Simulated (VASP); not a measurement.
# BaPbO3 (Pm-3m) in VASP: notebook

The runs below take BaPbO3 through single point, with LDA, r2SCAN.

All numbers are computed with VASP 6.6.1; they aren't measurements. Logs are shortened: lines on timing, memory, paths and dates and some standing lists are left out, and cuts for length are marked.

### Step 1. The cell of the first run

Symmetry: Pm-3m, No. 221, cubic system. Conventional cell: a = 4.273 Å, b = 4.273 Å, c = 4.273 Å, α = 90.00°, β = 90.00°, γ = 90.00°. Within 4.0 Å of Ba (site symmetry m-3m) lie 12 O at 3.02 Å and 8 Pb at 3.70 Å. Pb (site symmetry m-3m) has 6 O at 2.14 Å within 2.8 Å. Within 2.8 Å of O (site symmetry 4/mmm) lie 2 Pb at 2.14 Å.

### Step 2. Single point, LDA

INCAR reads:

```
  ALGO = Normal
  EDIFF = 1E-6
  ENCUT = 600
  GGA = CA
  GGA_COMPAT = F
  ISIF = 2
  ISMEAR = 0
  LASPH = T
  LCHARG = T
  LELF = T
  LREAL = F
  LVHAR = T
  LWAVE = F
  NBANDS = 29
  NELM = 120
  PREC = Accurate
  SIGMA = 0.05
```

KPOINTS reads:

```
k-points
0
Gamma
  6 6 6
```

POSCAR reads:

```
BaPbO3
1.0
    4.2731710947      0.0000000000      0.0000000000
    0.0000000000      4.2731710947      0.0000000000
    0.0000000000      0.0000000000      4.2731710947
Ba Pb O
1 1 3
Direct
    0.5000000000      0.5000000000      0.5000000000
    0.0000000000      0.0000000000      0.0000000000
    0.0000000000      0.5000000000      0.0000000000
    0.0000000000      0.0000000000      0.5000000000
    0.5000000000      0.0000000000      0.0000000000
```

Potentials or basis: VASP PAW LDA potentials, release 64 (Ba_sv, Pb_d, O).

Started as:

```bash
$ cat potpaw_LDA.64/Ba_sv/POTCAR potpaw_LDA.64/Pb_d/POTCAR potpaw_LDA.64/O/POTCAR > POTCAR
$ mpirun -np 1 vasp_std > vasp.out
```

OUTCAR:

```text
EDIFF = 1E-6
   ENCUT = 600
   GGA = CA
   ISIF = 2
   ISMEAR = 0
   LASPH = T
   LREAL = F
   NELM = 120
   PREC = Accurate

 ion  position               nearest neighbor table
   1  0.500  0.500  0.500-   3 3.02   4 3.02   5 3.02   3 3.02   5 3.02   4 3.02   5 3.02   5 3.02
                             3 3.02   4 3.02   3 3.02   4 3.02   2 3.70   2 3.70   2 3.70   2 3.70
   2  0.000  0.000  0.000-   3 2.14   4 2.14   5 2.14   4 2.14   3 2.14   5 2.14   1 3.70   1 3.70
                             1 3.70   1 3.70   1 3.70   1 3.70   1 3.70   1 3.70
   3  0.000  0.500  0.000-   2 2.14   2 2.14   1 3.02   1 3.02   1 3.02   1 3.02
   4  0.000  0.000  0.500-   2 2.14   2 2.14   1 3.02   1 3.02   1 3.02   1 3.02
   5  0.500  0.000  0.000-   2 2.14   2 2.14   1 3.02   1 3.02   1 3.02   1 3.02

  LATTYP: Found a simple cubic cell.
 ALAT       =     4.2731710947

  Lattice vectors:

 A1 = (   4.2731710947,   0.0000000000,   0.0000000000)
 A2 = (   0.0000000000,   4.2731710947,   0.0000000000)
 A3 = (   0.0000000000,   0.0000000000,   4.2731710947)

Analysis of symmetry for initial positions (statically):
=====================================================================
 Subroutine PRICEL returns:
 Original cell was already a primitive cell.

 Routine SETGRP: Setting up the symmetry group for a
 simple cubic supercell.

 Subroutine GETGRP returns: Found 48 space group operations
 (whereof 48 operations were pure point group operations)
 out of a pool of 48 trial point group operations.

The static configuration has the point symmetry O_h .

Analysis of symmetry for dynamics (positions and initial velocities):
=====================================================================
 Subroutine PRICEL returns:
 Original cell was already a primitive cell.

 Routine SETGRP: Setting up the symmetry group for a
 simple cubic supercell.

 Subroutine GETGRP returns: Found 48 space group operations
 (whereof 48 operations were pure point group operations)
 out of a pool of 48 trial point group operations.

The dynamic configuration has the point symmetry O_h .

 Subroutine INISYM returns: Found 48 space group operations
 (whereof 48 operations are pure point group operations),
 and found     1 'primitive' translations

----------------------------------------------------------------------------------------

                                     Primitive cell

  volume of cell :      78.0281

  direct lattice vectors                    reciprocal lattice vectors
     4.273171095  0.000000000  0.000000000     0.234018245  0.000000000  0.000000000
     0.000000000  4.273171095  0.000000000     0.000000000  0.234018245  0.000000000
     0.000000000  0.000000000  4.273171095     0.000000000  0.000000000  0.234018245

  length of vectors
     4.273171095  4.273171095  4.273171095     0.234018245  0.234018245  0.234018245

  position of ions in fractional coordinates (direct lattice)
     0.500000000  0.500000000  0.500000000
     0.000000000  0.000000000  0.000000000
     0.000000000  0.500000000  0.000000000
     0.000000000  0.000000000  0.500000000
     0.500000000  0.000000000  0.000000000

  ion indices of the primitive-cell ions
   primitive index   ion index
                 1           1
                 2           2
                 3           3
                 4           4
                 5           5

----------------------------------------------------------------------------------------

 KPOINTS: k-points

Automatic generation of k-mesh.
 Grid dimensions read from file:
 generate k-points for:    6    6    6

 Generating k-lattice:

  Cartesian coordinates                     Fractional coordinates (reciprocal lattice)
     0.039003041  0.000000000  0.000000000     0.166666667  0.000000000  0.000000000
     0.000000000  0.039003041  0.000000000     0.000000000  0.166666667  0.000000000
     0.000000000  0.000000000  0.039003041     0.000000000  0.000000000  0.166666667

  Length of vectors
     0.039003041  0.039003041  0.039003041

  Shift w.r.t. Gamma in fractional coordinates (k-lattice)
     0.000000000  0.000000000  0.000000000

 Subroutine IBZKPT returns following result:
 ===========================================

 Found     20 irreducible k-points:

 Following reciprocal coordinates:
            Coordinates               Weight
  0.000000  0.000000  0.000000      1.000000
  0.166667  0.000000  0.000000      6.000000
  0.333333  0.000000  0.000000      6.000000
  0.500000  0.000000  0.000000      3.000000
  0.166667  0.166667  0.000000     12.000000
  0.333333  0.166667  0.000000     24.000000
[... 12 lines left out ...]
  0.500000  0.500000  0.333333      6.000000
  0.500000  0.500000  0.500000      1.000000
   k-points           NKPTS =     20   k-points in BZ     NKDIM =     20   number of bands    NBANDS=     29
   number of dos      NEDOS =    301   number of ions     NIONS =      5
   total plane-waves  NPLWV =  46656
   dimension x,y,z NGX =    36 NGY =   36 NGZ =   36
   dimension x,y,z NGXF=    72 NGYF=   72 NGZF=   72
   ions per type =               1   1   3
   NGX,Y,Z   is equivalent  to a cutoff of  14.01, 14.01, 14.01 a.u.
   NGXF,Y,Z  is equivalent  to a cutoff of  28.01, 28.01, 28.01 a.u.
 SYSTEM =  unknown system
   PREC   = accura    normal or accurate (medium, high low for compatibility)
   ISTART =      0    job   : 0-new  1-cont  2-samecut
   ICHARG =      2    charge: 1-file 2-atom 10-const
   ISPIN  =      1    spin polarized calculation?
   LNONCOLLINEAR =      F non collinear calculations
   LSORBIT =      F    spin-orbit coupling
   LASPH  =      T    aspherical Exc in radial PAW
   ENCUT  =  600.0 eV  44.10 Ry    6.64 a.u.   8.53  8.53  8.53*2*pi/ulx,y,z
   NELM   =    120;   NELMIN=  2; NELMDL= -5     # of ELM steps
   EDIFF  = 0.1E-05   stopping-criterion for ELM
   LREAL  =      F    real-space projection
   EDIFFG = 0.1E-04   stopping-criterion for IOM
   NSW    =      0    number of steps for IOM
   IBRION =     -1    ionic relax: 0-MD 1-quasi-New 2-CG
   NFREE  =      0    steps in history (QN), initial steepest desc. (CG)
   ISIF   =      2    stress and relaxation
   ISYM   =      2    0-nonsym 1-usesym 2-fastsym
   POTIM  = 0.5000    time-step for ionic-motion
   TEBEG  =    0.0;   TEEND  =   0.0 temperature during run
   PSTRESS=    0.0 pullay stress
   NELECT =      42.0000    total number of electrons
   NUPDOWN=      -1.0000    fix difference up-down
   EMIN   =  10.00;   EMAX   =-10.00  energy-range for DOS
   EFERMI =   0.00;   METHOD = LEGACY
   ISMEAR =     0;   SIGMA  =   0.05  broadening in eV -4-tet -1-fermi 0-gaus
   EFERMI_NEDOS =   21; number of points for ismear=-14 and -15
   IALGO  =     38    algorithm
   IMIX   =      4    mixing-type and parameters
     AMIX     =   0.40;   BMIX     =  1.00
     AMIX_MAG =   1.60;   BMIX_MAG =  1.00
  volume/ion in A,a.u.               =      15.61       105.31
  Fermi-wavevector in a.u.,A,eV,Ry     =   1.331704  2.516555 24.129049  1.773435
  Thomas-Fermi vector in A             =   2.460695
   LORBIT       =      0    0 simple, 1 ext, 2 COOP (PROOUT), +10 PAW based schemes
   GGA     = CA    functional components
   LHFCALC =     F    Hartree Fock is set to
   AEXX    =    0.0000 exact exchange contribution
   IVDW    =     0    specifies the selected vdW correction
   LEPSILON=     F    determine dielectric tensor
   LRPA    =     F    only Hartree local field effects (RPA)
 non-spin polarized calculation
 Gauss-broadening in eV      SIGMA  =   0.05
  energy-cutoff  :      600.00
  volume of cell :       78.03
 maximum number of plane-waves:      2629
 NGX is ok and might be reduce to    36
   NGX = 17   NGY = 17   NGZ = 17

 number of electron      42.0000023 magnetization

 Free energy of the ion-electron system (eV)
  ---------------------------------------------------
  ext. energy  EPLUGINS =         0.00000000
  ---------------------------------------------------
  free energy    TOTEN  =       -32.46398427 eV

  energy without entropy =      -32.46332468  energy(sigma->0) =      -32.46365447

 E-fermi :   3.3740     XC(G=0): -11.1251

 val. band max:        3.3239878173   @ k =   0.5000   0.5000   0.5000
 cond. band min:       3.5702143280   @ k =   0.1667   0.0000   0.0000
 fundamental gap:      0.2462265107
 Fermi energy:         3.3740197925

 k-point     1 :       0.0000    0.0000    0.0000
  band No.  band energies     occupation
      1     -21.8642      2.00000
      2     -14.2225      2.00000
      3     -14.2225      2.00000
      4     -13.9365      2.00000
      5     -11.6938      2.00000
      6     -11.6938      2.00000
[... 21 lines left out ...]
     28      10.2680      0.00000
     29      15.2102      0.00000

 k-point     2 :       0.1667    0.0000    0.0000
  band No.  band energies     occupation
      1     -21.8527      2.00000
      2     -14.2198      2.00000
      3     -14.1550      2.00000
      4     -13.8223      2.00000
      5     -11.7065      2.00000
      6     -11.7065      2.00000
[... 21 lines left out ...]
     28      10.5523      0.00000
     29      14.8903      0.00000

 k-point     3 :       0.3333    0.0000    0.0000
  band No.  band energies     occupation
      1     -21.8295      2.00000
      2     -14.2143      2.00000
      3     -14.1796      2.00000
      4     -13.2565      2.00000
      5     -11.7316      2.00000
      6     -11.7316      2.00000
[... 21 lines left out ...]
     28      11.4678      0.00000
     29      14.0829      0.00000

 k-point     4 :       0.5000    0.0000    0.0000
  band No.  band energies     occupation
      1     -21.8177      2.00000
      2     -14.2115      2.00000
      3     -14.2103      2.00000
      4     -12.6531      2.00000
      5     -11.7440      2.00000
      6     -11.7440      2.00000
[... 469 lines left out ...]
     28      13.0768      0.00000
     29      13.2905      0.00000

 k-point    19 :       0.5000    0.5000    0.3333
  band No.  band energies     occupation
      1     -21.7611      2.00000
      2     -13.3544      2.00000
      3     -12.6907      2.00000
      4     -12.6907      2.00000
      5     -12.1915      2.00000
      6     -11.7945      2.00000
[... 21 lines left out ...]
     28      13.4707      0.00000
     29      13.4815      0.00000

 k-point    20 :       0.5000    0.5000    0.5000
  band No.  band energies     occupation
      1     -21.7537      2.00000
      2     -12.6647      2.00000
      3     -12.6647      2.00000
      4     -12.6647      2.00000
      5     -12.1913      2.00000
      6     -12.1913      2.00000
[... 21 lines left out ...]
     28      13.2207      0.00000
     29      13.6426      0.00000

------------------------ aborting loop because EDIFF is reached ----------------------------------------

  FORCE on cell =-STRESS in cart. coord.  units (eV):
  Direction    XX          YY          ZZ          XY          YZ          ZX
  --------------------------------------------------------------------------------------
  -------------------------------------------------------------------------------------
  Total       -1.1223757     -1.1223757     -1.1223757     -0.0000000     -0.0000000      0.0000000
  in kB      -23.0461287    -23.0461287    -23.0461287     -0.0000000     -0.0000000      0.0000000
  external PRESSURE =     -23.0461287 kB  Pullay stress =       0.0000000 kB

 VOLUME and BASIS-vectors are now :
 -----------------------------------------------------------------------------
  energy-cutoff  :      600.00
  volume of cell :       78.03
      direct lattice vectors                 reciprocal lattice vectors
     4.273171095  0.000000000  0.000000000     0.234018245  0.000000000  0.000000000
     0.000000000  4.273171095  0.000000000     0.000000000  0.234018245  0.000000000
     0.000000000  0.000000000  4.273171095     0.000000000  0.000000000  0.234018245

 POSITION                                       TOTAL-FORCE (eV/Angst)
 -----------------------------------------------------------------------------------
      2.13659      2.13659      2.13659         0.000000      0.000000      0.000000
      0.00000      0.00000      0.00000         0.000000      0.000000      0.000000
      0.00000      2.13659      0.00000         0.000000      0.000000      0.000000
      0.00000      0.00000      2.13659         0.000000      0.000000      0.000000
      2.13659      0.00000      0.00000         0.000000      0.000000      0.000000
 -----------------------------------------------------------------------------------
    total drift:                                0.000000      0.000000     -0.000000

  FREE ENERGIE OF THE ION-ELECTRON SYSTEM (eV)
  ---------------------------------------------------
  free  energy   TOTEN  =       -32.4639842674 eV

  energy  without entropy=      -32.4633246798  energy(sigma->0) =      -32.46365447
```

Wall time 37 s (1 thread of Intel Xeon Platinum 8488C (Sapphire Rapids), shared host); peak memory 0.2 GiB.

Results:

```
Free energy            : -32.4640 eV
Pressure               : -2.3 GPa
Band gap on the k mesh : zero (band 21 reaches 3.32 eV, above the bottom of band 22 at 2.71 eV)
```

Levels at points of the mesh, in eV from the Fermi level:
| k point | band 17 | band 18 | band 19 | band 20 | band 21 | band 22 | band 23 | band 24 | band 25 | band 26 |
| --- | --- | --- | --- | --- | --- | --- | --- | --- | --- | --- |
| (0.00, 0.00, 0.00) | -1.01 | -1.01 | -1.01 | -0.67 | -0.67 | -0.67 | 4.53 | 4.53 | 6.25 | 6.89 |
| (0.50, 0.00, 0.00) | -1.64 | -1.18 | -1.18 | -0.87 | -0.87 | 3.32 | 6.16 | 6.27 | 7.11 | 7.95 |
| (0.50, 0.50, 0.00) | -1.42 | -1.22 | -1.22 | -0.16 | -0.06 | 5.12 | 6.85 | 7.05 | 7.84 | 7.84 |
| (0.50, 0.50, 0.50) | -0.09 | -0.09 | -0.09 | -0.05 | -0.05 | 4.70 | 4.70 | 4.70 | 6.74 | 8.88 |

Caveat: spin-orbit coupling is left out, which moves the levels of the heavy elements.

### Step 3. Single point, LDA

This run uses another cell than the first one, of 16.60 Å³/atom, 1.064 times its volume.

INCAR reads:

```
SYSTEM = BaPbO3
PREC = Accurate
ENCUT = 600
EDIFF = 1E-6
ISMEAR = 0
SIGMA = 0.05
LREAL = .False.
LASPH = .True.
NELM = 120
ALGO = Normal
ISIF = 2
LWAVE = .False.
LCHARG = .False.
NBANDS = 29
GGA_COMPAT = .False.
```

KPOINTS reads:

```
regular mesh
0
Gamma
  6 6 6
  0 0 0
```

POSCAR, as its differences from that of step 2:

```diff
@@ -2,5 +2,5 @@
 1.0
-    4.2731710947      0.0000000000      0.0000000000
-    0.0000000000      4.2731710947      0.0000000000
-    0.0000000000      0.0000000000      4.2731710947
+    4.3622210000      0.0000000000      0.0000000000
+    0.0000000000      4.3622210000      0.0000000000
+    0.0000000000      0.0000000000      4.3622210000
 Ba Pb O
```

Potentials or basis: VASP PAW LDA potentials, release 64 (Ba_sv, Pb_d, O).

Started as:

```bash
$ cat potpaw_LDA.64/Ba_sv/POTCAR potpaw_LDA.64/Pb_d/POTCAR potpaw_LDA.64/O/POTCAR > POTCAR
$ mpirun -np 1 vasp_std > vasp.out
```

It took 36 s on 1 thread of Intel Xeon Platinum 8488C (Sapphire Rapids), shared host; peak memory 0.21 GiB.

The run converged. Its results:

- Free energy: -32.2994 eV
- Pressure: -8.3 GPa
- Band gap on the k mesh: zero (band 21 reaches 2.80 eV, above the bottom of band 22 at 2.24 eV)

Levels at points of the mesh, in eV from the Fermi level:
```tsv
k point	band 18	band 19	band 20	band 21	band 22	band 23	band 24	band 25
(0.00, 0.00, 0.00)	-0.84	-0.84	-0.57	-0.57	-0.57	4.55	4.55	5.90
(0.50, 0.00, 0.00)	-1.00	-1.00	-0.77	-0.77	2.84	6.03	6.03	6.98
(0.50, 0.50, 0.00)	-1.11	-1.11	-0.16	-0.07	4.56	6.62	6.85	7.38
(0.50, 0.50, 0.50)	-0.15	0.00	0.00	0.00	4.56	4.56	4.56	6.06
```

Caveat: spin-orbit coupling is left out, which moves the levels of the heavy elements.

### Step 4. Single point, LDA

This run uses another cell than the first one, of 16.60 Å³/atom, 1.064 times its volume.

INCAR reads:

```
ALGO = Normal
EDIFF = 1E-6
ENCUT = 600
GGA_COMPAT = False
ISIF = 2
ISMEAR = 0
LASPH = True
LCHARG = False
LREAL = False
LWAVE = False
NBANDS = 29
NELM = 120
PREC = Accurate
SIGMA = 0.05
```

KPOINTS reads:

```
k-points
0
Gamma
  6 6 6
```

POSCAR is that of step 3.

Started as:

```bash
$ cat potpaw_LDA.64/Ba_sv/POTCAR potpaw_LDA.64/Pb_d/POTCAR potpaw_LDA.64/O/POTCAR > POTCAR
$ mpirun -np 1 vasp_std > vasp.out
```

Wall time 36 s (1 thread of Intel Xeon Platinum 8488C (Sapphire Rapids), shared host); peak memory 0.21 GiB.

It converged, with:

```
Free energy            : -32.2994 eV
Pressure               : -8.3 GPa
Band gap on the k mesh : zero (band 21 reaches 2.80 eV, above the bottom of band 22 at 2.24 eV)
```

Levels at points of the mesh, in eV from the Fermi level:
| k point | band 17 | band 18 | band 19 | band 20 | band 21 | band 22 | band 23 | band 24 | band 25 | band 26 |
| --- | --- | --- | --- | --- | --- | --- | --- | --- | --- | --- |
| (0.00, 0.00, 0.00) | -0.84 | -0.84 | -0.84 | -0.57 | -0.57 | -0.57 | 4.55 | 4.55 | 5.90 | 6.76 |
| (0.50, 0.00, 0.00) | -1.40 | -1.00 | -1.00 | -0.77 | -0.77 | 2.84 | 6.03 | 6.03 | 6.98 | 7.67 |
| (0.50, 0.50, 0.00) | -1.24 | -1.11 | -1.11 | -0.16 | -0.07 | 4.56 | 6.62 | 6.85 | 7.38 | 7.38 |
| (0.50, 0.50, 0.50) | -0.15 | -0.15 | 0.00 | 0.00 | 0.00 | 4.56 | 4.56 | 4.56 | 6.06 | 8.58 |

Caveat: spin-orbit coupling is left out, which moves the levels of the heavy elements.

### Step 5. Single point, r2SCAN

This run uses another cell than the first one, of 16.60 Å³/atom, 1.064 times its volume.

POSCAR is that of step 4.

INCAR.step1 reads:

```
SYSTEM = BaPbO3
PREC = Accurate ; ENCUT = 660
ISMEAR = 0 ; SIGMA = 0.05
LREAL = .FALSE. ; LASPH = .TRUE.
NELM = 120 ; NBANDS = 29
GGA = PE ; ALGO = Normal
EDIFF = 1E-5 ; LWAVE = .TRUE.
LCHARG = .FALSE. ; GGA_COMPAT = .FALSE.
```

INCAR.step2 reads:

```
SYSTEM = BaPbO3
PREC = Accurate ; ENCUT = 660
EDIFF = 1E-6 ; ISMEAR = 0
SIGMA = 0.05 ; LREAL = .FALSE.
LASPH = .TRUE. ; NELM = 120
ALGO = Normal ; ISIF = 2
LWAVE = .FALSE. ; LCHARG = .TRUE.
METAGGA = R2SCAN ; LMIXTAU = .TRUE.
LELF = .TRUE. ; LVHAR = .TRUE.
NBANDS = 29 ; ISTART = 1
GGA_COMPAT = .FALSE.
```

KPOINTS reads:

```
regular mesh
0
G
  6 6 6
  0 0 0
```

Potentials or basis: VASP PAW PBE potentials, release 64 (Ba_sv, Pb_d, O).

Started as:

```bash
$ cat potpaw_PBE.64/Ba_sv/POTCAR potpaw_PBE.64/Pb_d/POTCAR potpaw_PBE.64/O/POTCAR > POTCAR
$ cp INCAR.step1 INCAR
$ mpirun -np 1 vasp_std > vasp.out
$ cp INCAR.step2 INCAR
$ mpirun -np 1 vasp_std > vasp.out
```

It took 3.6 min on 1 thread of Intel Xeon Platinum 8488C (Sapphire Rapids), shared host; peak memory 0.29 GiB.

The run converged. Its results:

```yaml
Free_energy: -110.0355 eV
Pressure: -4.4 GPa
Band_gap_on_the_k_mesh: zero (band 21 reaches 2.77 eV, above the bottom of band 22 at 2.22 eV)
```

Levels at points of the mesh, in eV from the Fermi level:
```
           k point  band 18  band 19  band 20  band 21  band 22  band 23  band 24  band 25
(0.00, 0.00, 0.00)    -0.90    -0.90    -0.60    -0.60    -0.60     5.15     5.15     6.92
(0.50, 0.00, 0.00)    -1.02    -1.02    -0.83    -0.83     3.27     6.60     6.72     7.62
(0.50, 0.50, 0.00)    -1.15    -1.15    -0.12    -0.06     5.13     7.26     7.44     8.25
(0.50, 0.50, 0.50)    -0.06    -0.06    -0.05    -0.05     5.27     5.27     5.27     6.77
```

Caveat: the PAW data sets were made with another functional, which shifts forces and pressure a little; spin-orbit coupling is left out, which moves the levels of the heavy elements.

### Step 6. Overview

```csv
level,potentials or basis,cell,cutoff (eV),gap on the mesh (eV),pressure (GPa)
LDA,"VASP PAW LDA potentials, release 64 (Ba_sv, Pb_d, O)","a = 4.273 Å, 5 atoms",600,none,-2.3
LDA,"VASP PAW LDA potentials, release 64 (Ba_sv, Pb_d, O)","a = 4.362 Å, 5 atoms",600,none,-8.3
r2SCAN,"VASP PAW PBE potentials, release 64 (Ba_sv, Pb_d, O)","a = 4.362 Å, 5 atoms",660,none,-4.4
```

Alike in all rows: task single point; no spin polarisation; k mesh 6 × 6 × 6; smearing gaussian 0.05 eV.

Caveats: spin-orbit coupling is left out, which moves the levels of the heavy elements; the PAW data sets were made with another functional, which shifts forces and pressure a little (some runs).

Absolute energies hang on the potentials; compare differences alone.
